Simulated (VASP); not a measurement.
# LuBi (Fm-3m) in VASP: single point with LDA

Aim: the single point of LuBi with LDA.

All numbers are computed with VASP 6.6.1; they aren't measurements. Logs are shortened: lines on timing, memory, paths and dates and some standing lists are left out, and cuts for length are marked.

## Step 1: The structure

Symmetry: Fm-3m, No. 225, cubic system. The conventional cell has a = 6.204 Å, b = 6.204 Å, c = 6.204 Å, α = 90.00°, β = 90.00°, γ = 90.00°. Lu (site symmetry m-3m) has 6 Bi at 3.10 Å as nearest neighbours. Around Bi (site symmetry m-3m) lie 6 Lu at 3.10 Å.

The cell comes from a database or a generator and needn't be the stable form of this composition.

## Step 2: Single point, LDA

File INCAR:

```
  PREC = Accurate
  ENCUT = 520
  EDIFF = 1E-7
  ISMEAR = 0
  SIGMA = 0.1
  LREAL = F
  LASPH = T
  NELM = 100
  ALGO = Normal
  ISIF = 2
  LWAVE = F
  LCHARG = T
  GGA = CA
  LELF = T
  LVHAR = T
  NBANDS = 27
```

File KPOINTS:

```
regular mesh
0
Gamma
  6 6 6
```

File POSCAR:

```
LuBi
1.0
    0.0000000000      3.1019669900      3.1019669900
    3.1019669900      0.0000000000      3.1019669900
    3.1019669900      3.1019669900      0.0000000000
Lu Bi
1 1
Direct
    0.5000000000      0.5000000000      0.5000000000
    0.0000000000      0.0000000000      0.0000000000
```

Potentials or basis: VASP PAW PBE potentials, release 64 (Lu, Bi_d).

On the command line:

```bash
cat potpaw_PBE.64/Lu/POTCAR potpaw_PBE.64/Bi_d/POTCAR > POTCAR
mpirun -np 1 vasp_std > vasp.out
```

OUTCAR:

```text
PREC = Accurate
   ENCUT = 520
   EDIFF = 1E-7
   ISMEAR = 0
   LREAL = F
   LASPH = T
   NELM = 100
   ISIF = 2
   GGA = CA

 ion  position               nearest neighbor table
   1  0.500  0.500  0.500-   2 3.10   2 3.10   2 3.10   2 3.10   2 3.10   2 3.10
   2  0.000  0.000  0.000-   1 3.10   1 3.10   1 3.10   1 3.10   1 3.10   1 3.10

  LATTYP: Found a face centered cubic cell.
 ALAT       =     6.2039339800

  Lattice vectors:

 A1 = (   0.0000000000,   3.1019669900,   3.1019669900)
 A2 = (   3.1019669900,   0.0000000000,   3.1019669900)
 A3 = (   3.1019669900,   3.1019669900,   0.0000000000)

Analysis of symmetry for initial positions (statically):
=====================================================================
 Subroutine PRICEL returns:
 Original cell was already a primitive cell.

 Routine SETGRP: Setting up the symmetry group for a
 face centered cubic supercell.

 Subroutine GETGRP returns: Found 48 space group operations
 (whereof 48 operations were pure point group operations)
 out of a pool of 48 trial point group operations.

The static configuration has the point symmetry O_h .

Analysis of symmetry for dynamics (positions and initial velocities):
=====================================================================
 Subroutine PRICEL returns:
 Original cell was already a primitive cell.

 Routine SETGRP: Setting up the symmetry group for a
 face centered cubic supercell.

 Subroutine GETGRP returns: Found 48 space group operations
 (whereof 48 operations were pure point group operations)
 out of a pool of 48 trial point group operations.

The dynamic configuration has the point symmetry O_h .

 Subroutine INISYM returns: Found 48 space group operations
 (whereof 48 operations are pure point group operations),
 and found     1 'primitive' translations

----------------------------------------------------------------------------------------

                                     Primitive cell

  volume of cell :      59.6955

  direct lattice vectors                    reciprocal lattice vectors
     0.000000000  3.101966990  3.101966990    -0.161188047  0.161188047  0.161188047
     3.101966990  0.000000000  3.101966990     0.161188047 -0.161188047  0.161188047
[... 70 lines left out ...]
   ISPIN  =      1    spin polarized calculation?
   LNONCOLLINEAR =      F non collinear calculations
   LSORBIT =      F    spin-orbit coupling
   LASPH  =      T    aspherical Exc in radial PAW
   ENCUT  =  520.0 eV  38.22 Ry    6.18 a.u.   8.16  8.16  8.16*2*pi/ulx,y,z
   NELM   =    100;   NELMIN=  2; NELMDL= -5     # of ELM steps
   EDIFF  = 0.1E-06   stopping-criterion for ELM
   LREAL  =      F    real-space projection
   EDIFFG = 0.1E-05   stopping-criterion for IOM
   NSW    =      0    number of steps for IOM
   IBRION =     -1    ionic relax: 0-MD 1-quasi-New 2-CG
   NFREE  =      0    steps in history (QN), initial steepest desc. (CG)
   ISIF   =      2    stress and relaxation
   ISYM   =      2    0-nonsym 1-usesym 2-fastsym
   POTIM  = 0.5000    time-step for ionic-motion
   TEBEG  =    0.0;   TEEND  =   0.0 temperature during run
   PSTRESS=    0.0 pullay stress
   NELECT =      40.0000    total number of electrons
   NUPDOWN=      -1.0000    fix difference up-down
   EMIN   =  10.00;   EMAX   =-10.00  energy-range for DOS
   EFERMI =   0.00;   METHOD = LEGACY
   ISMEAR =     0;   SIGMA  =   0.10  broadening in eV -4-tet -1-fermi 0-gaus
   EFERMI_NEDOS =   21; number of points for ismear=-14 and -15
   IALGO  =     38    algorithm
   IMIX   =      4    mixing-type and parameters
     AMIX     =   0.40;   BMIX     =  1.00
     AMIX_MAG =   1.60;   BMIX_MAG =  1.00
  volume/ion in A,a.u.               =      29.85       201.42
  Fermi-wavevector in a.u.,A,eV,Ry     =   1.432565  2.707155 27.922453  2.052242
  Thomas-Fermi vector in A             =   2.552179
   LORBIT       =      0    0 simple, 1 ext, 2 COOP (PROOUT), +10 PAW based schemes
   GGA     = CA    functional components
   LHFCALC =     F    Hartree Fock is set to
   AEXX    =    0.0000 exact exchange contribution
   IVDW    =     0    specifies the selected vdW correction
   LEPSILON=     F    determine dielectric tensor
   LRPA    =     F    only Hartree local field effects (RPA)
 non-spin polarized calculation
 Gauss-broadening in eV      SIGMA  =   0.10
  energy-cutoff  :      520.00
  volume of cell :       59.70
 maximum number of plane-waves:      1639
 NGX is ok and might be reduce to    36
   NGX = 17   NGY = 17   NGZ = 17

 number of electron      40.0000003 magnetization

 Free energy of the ion-electron system (eV)
  ---------------------------------------------------
  ext. energy  EPLUGINS =         0.00000000
  ---------------------------------------------------
  free energy    TOTEN  =       -11.31828587 eV

  energy without entropy =      -11.31536071  energy(sigma->0) =      -11.31682329

 E-fermi :   4.6809     XC(G=0): -10.6614

 val. band max:        4.6002840742   @ k =   0.1667   0.1667   0.0000
 cond. band min:       4.7272058953   @ k =   0.3333   0.3333   0.0000
 fundamental gap:      0.1269218212
 Fermi energy:         4.6808681611

 k-point     1 :       0.0000    0.0000    0.0000
  band No.  band energies     occupation
      1     -51.7562      2.00000
      2     -22.5921      2.00000
      3     -22.5921      2.00000
      4     -22.5921      2.00000
      5     -17.1231      2.00000
      6     -17.1231      2.00000
[... 469 lines left out ...]
     26      10.1543      0.00000
     27      14.0470      0.00000

------------------------ aborting loop because EDIFF is reached ----------------------------------------

  FORCE on cell =-STRESS in cart. coord.  units (eV):
  Direction    XX          YY          ZZ          XY          YZ          ZX
  --------------------------------------------------------------------------------------
  -------------------------------------------------------------------------------------
  Total       -1.3813454     -1.3813454     -1.3813454      0.0000000      0.0000000      0.0000000
  in kB      -37.0741641    -37.0741641    -37.0741641      0.0000000      0.0000000      0.0000000
  external PRESSURE =     -37.0741641 kB  Pullay stress =       0.0000000 kB

 VOLUME and BASIS-vectors are now :
 -----------------------------------------------------------------------------
  energy-cutoff  :      520.00
  volume of cell :       59.70
      direct lattice vectors                 reciprocal lattice vectors
     0.000000000  3.101966990  3.101966990    -0.161188047  0.161188047  0.161188047
     3.101966990  0.000000000  3.101966990     0.161188047 -0.161188047  0.161188047
     3.101966990  3.101966990  0.000000000     0.161188047  0.161188047 -0.161188047

 POSITION                                       TOTAL-FORCE (eV/Angst)
 -----------------------------------------------------------------------------------
      3.10197      3.10197      3.10197        -0.000000     -0.000000      0.000000
      0.00000      0.00000      0.00000         0.000000      0.000000     -0.000000
 -----------------------------------------------------------------------------------
    total drift:                                0.000000      0.000000      0.000000

  FREE ENERGIE OF THE ION-ELECTRON SYSTEM (eV)
  ---------------------------------------------------
  free  energy   TOTEN  =       -11.3182858723 eV

  energy  without entropy=      -11.3153607059  energy(sigma->0) =      -11.31682329
```

It took 56 s on 1 thread of Intel Xeon 8259CL, shared host; peak memory 0.19 GiB.

What came out:

| Property | Result |
| --- | --- |
| Free energy | -11.3183 eV |
| Pressure | -3.7 GPa |
| Band gap on the k mesh | none (metal or under the smearing width) |

Caveat: the PAW data sets were made with another functional, which shifts forces and pressure a little; spin-orbit coupling is left out, which moves the levels of the heavy elements.
